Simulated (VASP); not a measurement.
# FeF (P6_3mc) in VASP: single point with PBE

Aim: the single point of FeF with PBE.

Everything below comes from runs of VASP 6.6.1. Logs are shortened: lines on timing, memory, paths and dates and some standing lists are left out, and cuts for length are marked.

**1. The cell of the first run**

Symmetry: P6_3mc, No. 186, hexagonal system. The conventional cell has a = 2.706 Å, b = 2.706 Å, c = 7.164 Å, α = 90.00°, β = 90.00°, γ = 120.00°. Fe (site symmetry 3m) has 4 F at 2.05 to 2.19 Å and 6 Fe at 2.71 Å within 2.8 Å. F (site symmetry 3m) has 4 Fe at 2.05 to 2.19 Å and 6 F at 2.71 Å within 2.8 Å.

**2. Single point, PBE, collinear spin, ferromagnetic start**

The input, INCAR:

```
SYSTEM = FeF
  PREC = Accurate
  ENCUT = 520
  EDIFF = 1E-6
  ISMEAR = 0
  SIGMA = 0.1
  LREAL = .FALSE.
  LASPH = .TRUE.
  NELM = 150
  ALGO = Normal
  ISIF = 2
  LWAVE = .FALSE.
  LCHARG = .FALSE.
  ISPIN = 2
  MAGMOM = 3.26 3.26 0 0
  LORBIT = 11
  LMAXMIX = 4
  GGA = PE
  NBANDS = 27
```

The input, KPOINTS:

```
Automatic mesh
0
G
  18 18 6
  0 0 0
```

The input, POSCAR:

```
FeF
1.0
    2.7057198041      0.0000000000      0.0000000000
   -1.3528599021      2.3432220858      0.0000000000
    0.0000000000      0.0000000000      7.1637885148
Fe F
2 2
Direct
    0.0000000000      0.0000000000      0.0447634873
    0.3333333333      0.6666666667      0.5447634873
    0.0000000000      0.0000000000      0.3302370127
    0.3333333333      0.6666666667      0.8302370127
```

Potentials or basis: VASP PAW PBE potentials, release 64 (Fe, F).

Run with:

```
> cat potpaw_PBE.64/Fe/POTCAR potpaw_PBE.64/F/POTCAR > POTCAR
> mpirun -np 1 vasp_std > vasp.out
```

OUTCAR:

```text
SYSTEM = FeF
   PREC = Accurate
   ENCUT = 520
   EDIFF = 1E-6
   ISMEAR = 0
   LREAL = .FALSE.
   LASPH = .TRUE.
   NELM = 150
   ISIF = 2
   ISPIN = 2
   LORBIT = 11
   GGA = PE

 ion  position               nearest neighbor table
   1  0.000  0.000  0.045-   3 2.05   4 2.19   4 2.19   4 2.19
   2  0.333  0.667  0.545-   4 2.05   3 2.19   3 2.19   3 2.19
   3  0.000  0.000  0.330-   1 2.05   2 2.19   2 2.19   2 2.19
   4  0.333  0.667  0.830-   2 2.05   1 2.19   1 2.19   1 2.19

  LATTYP: Found a hexagonal cell.
 ALAT       =     2.7057198041
 C/A-ratio  =     2.6476461103

  Lattice vectors:

 A1 = (   2.7057198041,   0.0000000000,   0.0000000000)
 A2 = (  -1.3528599021,   2.3432220858,   0.0000000000)
 A3 = (   0.0000000000,   0.0000000000,   7.1637885148)

Analysis of symmetry for initial positions (statically):
=====================================================================
 Subroutine PRICEL returns:
 Original cell was already a primitive cell.

 Routine SETGRP: Setting up the symmetry group for a
 hexagonal supercell.

 Subroutine GETGRP returns: Found 12 space group operations
 (whereof  6 operations were pure point group operations)
 out of a pool of 24 trial point group operations.

The static configuration has the point symmetry C_3v.
 The point group associated with its full space group is C_6v.

Analysis of symmetry for dynamics (positions and initial velocities):
=====================================================================
 Subroutine PRICEL returns:
 Original cell was already a primitive cell.

 Routine SETGRP: Setting up the symmetry group for a
 hexagonal supercell.

 Subroutine GETGRP returns: Found 12 space group operations
 (whereof  6 operations were pure point group operations)
 out of a pool of 24 trial point group operations.

The dynamic configuration has the point symmetry C_3v.
 The point group associated with its full space group is C_6v.

Analysis of structural, dynamic, and magnetic symmetry:
=====================================================================
 Subroutine PRICEL returns:
 Original cell was already a primitive cell.

 Routine SETGRP: Setting up the symmetry group for a
 hexagonal supercell.

 Subroutine GETGRP returns: Found 12 space group operations
 (whereof  6 operations were pure point group operations)
 out of a pool of 24 trial point group operations.

The overall configuration has the point symmetry C_3v.
 The point group associated with its full space group is C_6v.

 Subroutine INISYM returns: Found 12 space group operations
[... 129 lines left out ...]
   IVDW    =     0    specifies the selected vdW correction
   LEPSILON=     F    determine dielectric tensor
   LRPA    =     F    only Hartree local field effects (RPA)
 spin polarized calculation
 Gauss-broadening in eV      SIGMA  =   0.10
  energy-cutoff  :      520.00
  volume of cell :       45.42
 maximum number of plane-waves:      1246
 NGX is ok and might be reduce to    20
   NGX =  9   NGY =  9   NGZ = 27

 number of electron      30.0000020 magnetization       6.3039475

 Free energy of the ion-electron system (eV)
  ---------------------------------------------------
  ext. energy  EPLUGINS =         0.00000000
  ---------------------------------------------------
  free energy    TOTEN  =       -23.83612956 eV

  energy without entropy =      -23.82636453  energy(sigma->0) =      -23.83124705

 E-fermi :   4.3045     XC(G=0): -11.3439

 val. band max:        4.3031402584   @ k =   0.3889   0.0556   0.3333
 cond. band min:       4.3097239556   @ k =   0.0556  -0.0000   0.5000
 fundamental gap:      0.0065836971
 Fermi energy:         4.3045045684

 spin component 1

 k-point     1 :       0.0000    0.0000    0.0000
  band No.  band energies     occupation
      1     -21.1525      1.00000
      2     -21.0279      1.00000
      3      -4.8516      1.00000
      4      -3.7054      1.00000
      5      -1.1248      1.00000
      6      -1.1248      1.00000
[... 709 lines left out ...]
     26      18.2142      0.00000
     27      18.8631      0.00000

 [... further k-points ...]

 spin component 2

 k-point     1 :       0.0000    0.0000    0.0000
  band No.  band energies     occupation
      1     -20.9827      1.00000
      2     -20.8612      1.00000
      3      -4.6294      1.00000
      4      -3.3548      1.00000
      5      -0.7071      1.00000
      6      -0.7071      1.00000
[... 709 lines left out ...]
     26      18.8477      0.00000
     27      19.3260      0.00000

 [... further k-points ...]

------------------------ aborting loop because EDIFF is reached ----------------------------------------

  FORCE on cell =-STRESS in cart. coord.  units (eV):
  Direction    XX          YY          ZZ          XY          YZ          ZX
  --------------------------------------------------------------------------------------
  -------------------------------------------------------------------------------------
  Total       -0.0341064     -0.0341064     -0.1426465      0.0000000      0.0000000      0.0000000
  in kB       -1.2031143     -1.2031143     -5.0319066      0.0000000      0.0000000      0.0000000
  external PRESSURE =      -2.4793784 kB  Pullay stress =       0.0000000 kB

 VOLUME and BASIS-vectors are now :
 -----------------------------------------------------------------------------
  energy-cutoff  :      520.00
  volume of cell :       45.42
      direct lattice vectors                 reciprocal lattice vectors
     2.705719804  0.000000000  0.000000000     0.369587419  0.213381396  0.000000000
    -1.352859902  2.343222086  0.000000000     0.000000000  0.426762792  0.000000000
     0.000000000  0.000000000  7.163788515     0.000000000  0.000000000  0.139590944

 POSITION                                       TOTAL-FORCE (eV/Angst)
 -----------------------------------------------------------------------------------
      0.00000      0.00000      0.32068         0.000000      0.000000     -0.007915
     -0.00000      1.56215      3.90257        -0.000000     -0.000000     -0.007915
      0.00000      0.00000      2.36575         0.000000      0.000000      0.007915
     -0.00000      1.56215      5.94764        -0.000000      0.000000      0.007915
 -----------------------------------------------------------------------------------
    total drift:                                0.000001     -0.000000      0.000538

  FREE ENERGIE OF THE ION-ELECTRON SYSTEM (eV)
  ---------------------------------------------------
  free  energy   TOTEN  =       -23.8361295589 eV

  energy  without entropy=      -23.8263645349  energy(sigma->0) =      -23.83124705

 total charge

# of ion       s       p       d       tot
------------------------------------------
    1        0.326   0.304   6.165   6.795
    2        0.326   0.304   6.165   6.795
    3        1.743   4.327   0.000   6.070
    4        1.743   4.327   0.000   6.070
--------------------------------------------------
tot          4.140   9.262  12.330  25.732

 magnetization (x)

# of ion       s       p       d       tot
------------------------------------------
    1       -0.021  -0.032   3.137   3.083
    2       -0.021  -0.032   3.137   3.083
    3        0.009   0.074   0.000   0.083
    4        0.009   0.074   0.000   0.083
--------------------------------------------------
tot         -0.025   0.084   6.274   6.332
```

OSZICAR:

```text
N       E                     dE             d eps       ncg     rms          rms(c)
DAV:   1     0.287870231549E+03    0.28787E+03   -0.13356E+04 15984   0.129E+03
DAV:   2     0.360568065486E+01   -0.28426E+03   -0.25335E+03 16224   0.327E+02
DAV:   3    -0.254243768596E+02   -0.29030E+02   -0.28005E+02 18007   0.123E+02
DAV:   4    -0.259999546984E+02   -0.57558E+00   -0.57434E+00 19113   0.180E+01
DAV:   5    -0.260102558843E+02   -0.10301E-01   -0.10301E-01 18390   0.218E+00    0.164E+01
DAV:   6    -0.246994080839E+02    0.13108E+01   -0.14304E+01 21813   0.562E+01    0.181E+01
DAV:   7    -0.238523487609E+02    0.84706E+00   -0.20515E+00 21425   0.285E+01    0.801E+00
DAV:   8    -0.238457602323E+02    0.65885E-02   -0.28391E-01 22443   0.466E+00    0.457E+00
DAV:   9    -0.238322710351E+02    0.13489E-01   -0.45889E-02 23558   0.219E+00    0.901E-01
DAV:  10    -0.238360256163E+02   -0.37546E-02   -0.76069E-03 20867   0.875E-01    0.256E-01
DAV:  11    -0.238360656141E+02   -0.39998E-04   -0.20674E-03 22308   0.554E-01    0.832E-02
DAV:  12    -0.238361038191E+02   -0.38205E-04   -0.13702E-04 19839   0.118E-01    0.371E-02
DAV:  13    -0.238361199594E+02   -0.16140E-04   -0.31261E-05 20032   0.482E-02    0.196E-02
DAV:  14    -0.238361282982E+02   -0.83387E-05   -0.47286E-06 16720   0.159E-02    0.705E-03
DAV:  15    -0.238361294886E+02   -0.11904E-05   -0.61026E-07 11946   0.874E-03    0.315E-03
DAV:  16    -0.238361295589E+02   -0.70278E-07   -0.27361E-07  9114   0.641E-03
   1 F= -.23836130E+02 E0= -.23831247E+02  d E =-.976502E-02  mag=     6.3039
```

Run time: 8.6 min. Hardware: 1 thread of Intel Xeon 8259CL, shared host; peak memory 0.36 GiB.

What came out:

- Free energy: -23.8361 eV
- Pressure: -0.2 GPa
- Largest force: 0.008 eV/Å
- Net moment: 6.30 μB per cell
- Site moments: Fe +3.08; F +0.08 μB
- Valence electrons inside the program's atomic spheres: Fe 6.79; F 6.07

Forces on the atoms (eV/Å):
```
Fe   0.000  0.000 -0.008
Fe   0.000  0.000 -0.008
F    0.000  0.000  0.008
F    0.000  0.000  0.008
```

Caveat: semilocal functionals often make such compounds metallic where correlation or magnetic order opens a gap, which also shifts bond lengths; the run started ferromagnetic, and an antiferromagnetic order may lie lower in energy.
